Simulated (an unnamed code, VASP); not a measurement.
# Cross-check of ZnWO4 between VASP and the unnamed code

Aim: how closely do two programs agree when they are given the same cell, functional and k mesh? The cell is taken from a series of runs on this material, whose earlier steps may have relaxed, scaled, displaced or heated it; both programs get it as it stands.

Method: plane waves, with VASP 6.6.1 beside it; HF with an exact-exchange share of 1, in the unnamed code.

## 1. The structure

It takes space group P2/c (No. 13, monoclinic). Conventional cell: a = 4.699 Å, b = 5.729 Å, c = 4.937 Å, α = 90.00°, β = 90.61°, γ = 90.00°. Nearest to Zn lie 6 O at 2.03 to 2.23 Å. Nearest to W lie 6 O at 1.80 to 2.14 Å. Nearest to O lie 2 W at 1.92 to 2.14 Å and 1 Zn at 2.03 Å. Nearest to O lie 1 W at 1.80 Å and 2 Zn at 2.09 to 2.23 Å. Farther neighbours and most contacts between anions are not listed.

Coordinates:

```
Zn W O
1.0
     4.69860    0.00000    0.00000
     0.00000    5.72930    0.00000
    -0.05299    0.00000    4.93642
Zn W O
2 2 8
Direct
  0.50000 0.68400 0.25000
  0.50000 0.31600 0.75000
  0.00000 0.18258 0.25000
  0.00000 0.81742 0.75000
  0.21690 0.10510 0.93630
  0.78310 0.10510 0.56370
  0.78310 0.89490 0.06370
  0.21690 0.89490 0.43630
  0.25650 0.37770 0.39960
  0.74350 0.37770 0.10040
  0.74350 0.62230 0.60040
  0.25650 0.62230 0.89960
```

## 2. VASP: single point, HF with an exact-exchange share of 1

A single point takes one fixed geometry, so differences don't come from the geometry; what else differs is listed under the comparison.

Lines of VASP's logs that name or quote its potential files are left out.

The run reads the wave functions of an earlier VASP run, which isn't shown here.

The input, INCAR:

```
SYSTEM = ZnWO4
PREC = Accurate
ENCUT = 520
EDIFF = 1E-06
NELM = 100
ISMEAR = 0
SIGMA = 0.01
LREAL = .FALSE.
ALGO = Normal
LHFCALC = .TRUE.
AEXX = 1
GGA = PE
ALDAC = 0
AGGAC = 0
LASPH = .TRUE.
NBANDS = 54
PRECFOCK = Fast
LORBIT = 11
LWAVE = .FALSE.
LCHARG = .FALSE.
KPAR = 2
NCORE = 4
ISIF = 2
```

The input, POSCAR:

```
ZnWO4
1.0
    4.6986000000      0.0000000000      0.0000000000
    0.0000000000      5.7293000000      0.0000000000
   -0.0529884090      0.0000000000      4.9364156144
Zn W O
2 2 8
Direct
    0.5000000000      0.6840000000      0.2500000000
    0.5000000000      0.3160000000      0.7500000000
    0.0000000000      0.1825800000      0.2500000000
    0.0000000000      0.8174200000      0.7500000000
    0.2169000000      0.1051000000      0.9363000000
    0.7831000000      0.1051000000      0.5637000000
    0.7831000000      0.8949000000      0.0637000000
    0.2169000000      0.8949000000      0.4363000000
    0.2565000000      0.3777000000      0.3996000000
    0.7435000000      0.3777000000      0.1004000000
    0.7435000000      0.6223000000      0.6004000000
    0.2565000000      0.6223000000      0.8996000000
```

The input, KPOINTS:

```
Automatic mesh
0
Gamma
4 2 2
0 0 0
```

Potentials, in the order of the species: Zn, W and O (PBE family, release 64).

Run with:

```sh
$ mpirun -np 8 vasp_std
```

Numbers of over 12 decimals in the logs are rounded to 6 here.

The program printed:

```text
[banner, memory and clock lines left out]
running    8 mpi-ranks, on    1 nodes
 distrk:  each k-point on    4 cores,    2 groups
 distr:  one band on    4 cores,    1 groups

 POSCAR found type information on POSCAR ZnW O
 POSCAR found :  3 types and      12 ions
 LDA part: xc-table for (Slater+PW92), standard interpolation
 found WAVECAR, reading the header
 POSCAR, INCAR and KPOINTS ok, starting setup
 FFT: planning ... GRIDC
 FFT: planning ... GRID_SOFT
 FFT: planning ... GRID
 reading WAVECAR
 the WAVECAR file was read successfully
 initial charge from wavefunction
 entering main loop
       N       E                     dE             d eps       ncg     rms          rms(c)
DAV:   1    -0.193671291993E+03   -0.19367E+03   -0.37834E+01  1610   0.159E+02    0.645E+01
DAV:   2    -0.196230297805E+03   -0.25590E+01   -0.16383E+01  1362   0.298E+01    0.628E+01
DAV:   3    -0.195477579358E+03    0.75272E+00   -0.20447E+00  1568   0.127E+01    0.333E+01
DAV:   4    -0.195492167026E+03   -0.14588E-01   -0.93931E-01  1648   0.740E+00    0.181E+01
DAV:   5    -0.195615602156E+03   -0.12344E+00   -0.28168E-01  1464   0.329E+00    0.131E+01
DAV:   6    -0.195549900546E+03    0.65702E-01   -0.76757E-02  1432   0.221E+00    0.102E+01
DAV:   7    -0.195526570678E+03    0.23330E-01   -0.91601E-02  1488   0.213E+00    0.749E+00
DAV:   8    -0.195544468038E+03   -0.17897E-01   -0.47119E-02  1504   0.134E+00    0.455E+00
DAV:   9    -0.195543870474E+03    0.59756E-03   -0.65687E-03  1456   0.618E-01    0.176E+00
DAV:  10    -0.195538843823E+03    0.50267E-02   -0.69126E-03  1450   0.630E-01    0.560E-01
DAV:  11    -0.195540423352E+03   -0.15795E-02   -0.78853E-03  1464   0.542E-01    0.239E-01
DAV:  12    -0.195541410970E+03   -0.98762E-03   -0.18161E-03  1424   0.242E-01    0.319E-01
DAV:  13    -0.195540731847E+03    0.67912E-03   -0.31879E-04  1592   0.178E-01    0.350E-01
DAV:  14    -0.195540663241E+03    0.68606E-04   -0.10193E-03  1464   0.216E-01    0.333E-01
DAV:  15    -0.195540883709E+03   -0.22047E-03   -0.52800E-04  1400   0.131E-01    0.175E-01
DAV:  16    -0.195540845242E+03    0.38466E-04   -0.35744E-05  1362   0.539E-02    0.540E-02
DAV:  17    -0.195540797415E+03    0.47828E-04   -0.69982E-05  1488   0.742E-02    0.320E-02
DAV:  18    -0.195540821415E+03   -0.24001E-04   -0.96458E-05  1440   0.613E-02    0.330E-02
DAV:  19    -0.195540829804E+03   -0.83890E-05   -0.19914E-05  1368   0.257E-02    0.171E-02
DAV:  20    -0.195540821043E+03    0.87611E-05   -0.35969E-06  1288   0.223E-02    0.199E-02
DAV:  21    -0.195540821070E+03   -0.26688E-07   -0.13115E-05  1408   0.260E-02    0.239E-02
DAV:  22    -0.195540823793E+03   -0.27230E-05   -0.69586E-06  1274   0.153E-02    0.992E-03
DAV:  23    -0.195540823128E+03    0.66482E-06   -0.56379E-07   756   0.645E-03
   1 F= -.19554082E+03 E0= -.19554082E+03  d E =-.917183E-58
```

Hardware: 8 MPI ranks of AMD EPYC 9R45 (Zen 5), shared host.

Parts of OUTCAR (step 2):

```text
ion  position               nearest neighbor table
   1  0.500  0.684  0.250-   7 2.03   8 2.03  11 2.09  12 2.09   9 2.23  10 2.23
   2  0.500  0.316  0.750-   5 2.03   6 2.03   9 2.09  10 2.09  11 2.23  12 2.23
   3  0.000  0.183  0.250-   9 1.80  10 1.80   5 1.92   6 1.92   7 2.14   8 2.14   4 3.24   4 3.24

  LATTYP: Found a simple monoclinic cell.
 ALAT       =     4.6986000000
 B/A-ratio  =     1.2193632146
 C/A-ratio  =     1.0506746690
 COS(beta)  =    -0.0107335688

 Subroutine GETGRP returns: Found  4 space group operations
 (whereof  2 operations were pure point group operations)

The static configuration has the point symmetry S_2 .
 The point group associated with its full space group is C_2h.

 Found     12 irreducible k-points:

   k-points           NKPTS =     12   k-points in BZ     NKDIM =     16   number of bands    NBANDS=     54

   dimension x,y,z NGX =    36 NGY =   48 NGZ =   40
   dimension x,y,z NGXF=    72 NGYF=   96 NGZF=   80

   ENCUT  =  520.0 eV  38.22 Ry    6.18 a.u.   8.74 10.65  9.18*2*pi/ulx,y,z

   NELECT =      84.0000    total number of electrons

 k-points in reciprocal lattice and weights: Automatic mesh
   0.00000000  0.00000000  0.00000000       0.062
   0.25000000  0.00000000  0.00000000       0.125
   0.50000000  0.00000000  0.00000000       0.062
   0.00000000  0.50000000  0.00000000       0.062
   0.25000000  0.50000000  0.00000000       0.125
   0.50000000  0.50000000  0.00000000       0.062
   0.00000000  0.00000000  0.50000000       0.062
   0.25000000  0.00000000  0.50000000       0.125
   0.50000000  0.00000000  0.50000000       0.062
   0.00000000  0.50000000  0.50000000       0.062
   0.25000000  0.50000000  0.50000000       0.125
   0.50000000  0.50000000  0.50000000       0.062

  exchange ACFDT corr.  =         0.00000000  see jH, gK, PRB 81, 115126

 average (electrostatic) potential at core
       1  -1.4111       2  -1.4111       3 -27.0387       4 -27.0387       5 -44.2403
       6 -44.2403       7 -44.2403       8 -44.2403       9 -44.5369      10 -44.5369
      11 -44.5369      12 -44.5369

 E-fermi :  -3.2043

 k-point     1 :       0.0000    0.0000    0.0000
  band No.  band energies     occupation
    ...
     38      -4.1863      2.00000
     39      -4.0556      2.00000
     40      -3.6551      2.00000
     41      -3.5835      2.00000
     42      -3.4600      2.00000
     43       9.5541      0.00000
     44      10.0780      0.00000
     45      10.1482      0.00000
     46      10.2238      0.00000
     47      11.1703      0.00000
    ...

 k-point     2 :       0.2500    0.0000    0.0000
  band No.  band energies     occupation
    ...
     38      -4.0561      2.00000
     39      -4.0548      2.00000
     40      -3.8511      2.00000
     41      -3.5821      2.00000
     42      -3.5341      2.00000
     43       9.6886      0.00000
     44       9.9740      0.00000
     45      10.0183      0.00000
     46      10.3073      0.00000
     47      11.1736      0.00000
    ...

 k-point     3 :       0.5000    0.0000    0.0000
  band No.  band energies     occupation
    ...
     38      -4.2440      2.00000
     39      -3.6940      2.00000
     40      -3.6221      2.00000
     41      -3.6055      2.00000
     42      -3.5450      2.00000
     43       9.8552      0.00000
     44       9.8957      0.00000
     45       9.9004      0.00000
     46      10.5156      0.00000
     47      10.7414      0.00000
    ...

  Total       -9.1182770     -7.1661107     -6.2400612      0.0000000      0.0000000     -2.2407148
  in kB     -109.9364243    -86.3997205    -75.2346106      0.0000000      0.0000000    -27.0156494
  external PRESSURE =     -90.5235851 kB  Pullay stress =       0.0000000 kB

  energy-cutoff  :      520.00
  volume of cell :      132.89
      direct lattice vectors                 reciprocal lattice vectors
     4.698600000  0.000000000  0.000000000     0.212829353  0.000000000  0.002284550
     0.000000000  5.729300000  0.000000000     0.000000000  0.174541392  0.000000000
    -0.052988409  0.000000000  4.936415614     0.000000000  0.000000000  0.202576136

 POSITION                                       TOTAL-FORCE (eV/Angst)
 -----------------------------------------------------------------------------------
      2.33605      3.91884      1.23410        -0.000000     -0.196065     -0.000000
      2.30956      1.81046      3.70231        -0.000000      0.196065      0.000000
     -0.01325      1.04606      1.23410        -0.000000      2.368962     -0.000000
     -0.03974      4.68324      3.70231        -0.000000     -2.368962      0.000000
      0.96951      0.60215      4.62197        -1.287118     -0.332701      0.925948
      3.64960      0.60215      2.78266         1.287118     -0.332701     -0.925948
      3.67610      5.12715      0.31445         1.287118      0.332701     -0.925948
      0.99601      5.12715      2.15376        -1.287118      0.332701      0.925948
      1.18402      2.16396      1.97259        -2.066382     -1.926872     -1.116943
      3.48809      2.16396      0.49562         2.066382     -1.926872      1.116943
      3.46159      3.56534      2.96382         2.066382      1.926872      1.116943
      1.15752      3.56534      4.44080        -2.066382      1.926872     -1.116943
 -----------------------------------------------------------------------------------
    total drift:                                0.000001     -0.000000      0.000001

  FREE ENERGIE OF THE ION-ELECTRON SYSTEM (eV)
  ---------------------------------------------------
  free  energy   TOTEN  =      -195.5408231281 eV

  energy  without entropy=     -195.5408231281  energy(sigma->0) =     -195.54082313

 total charge
# of ion       s       p       d       tot
------------------------------------------
    1        0.257   0.328   9.992  10.578
    2        0.257   0.328   9.992  10.578
    3        1.502   1.158   4.887   7.547
    4        1.502   1.158   4.887   7.547
    5        1.580   3.630   0.000   5.210
    6        1.580   3.630   0.000   5.210
    7        1.580   3.630   0.000   5.210
    8        1.580   3.630   0.000   5.210
    9        1.591   3.583   0.000   5.174
   10        1.591   3.583   0.000   5.174
   11        1.591   3.583   0.000   5.174
   12        1.591   3.583   0.000   5.174
--------------------------------------------------
tot         16.202  31.826  29.759  77.787

[... 3 further parts left out ...]
```

This run has no spin polarisation, so a moment on W, if there is one, isn't seen. The k-mesh is coarse for unscreened exact exchange, which converges slowly with it.

[end of part 1 of 2]

[Lines on the potential files, build, host, timing and source positions are cut from VASP's logs without a mark.]

[Logs are printed without paths, hosts, clocks, repeated set-up lines and the standing remarks that a program may print on its own settings, such as how far it seeks lower states.]

[Hosts, paths, dates, database ids (printed as entryN), source tags and the programs' standing remarks are cut or masked in the printed files.]

[VASP runs that did not converge can be left out without a line of their own.]
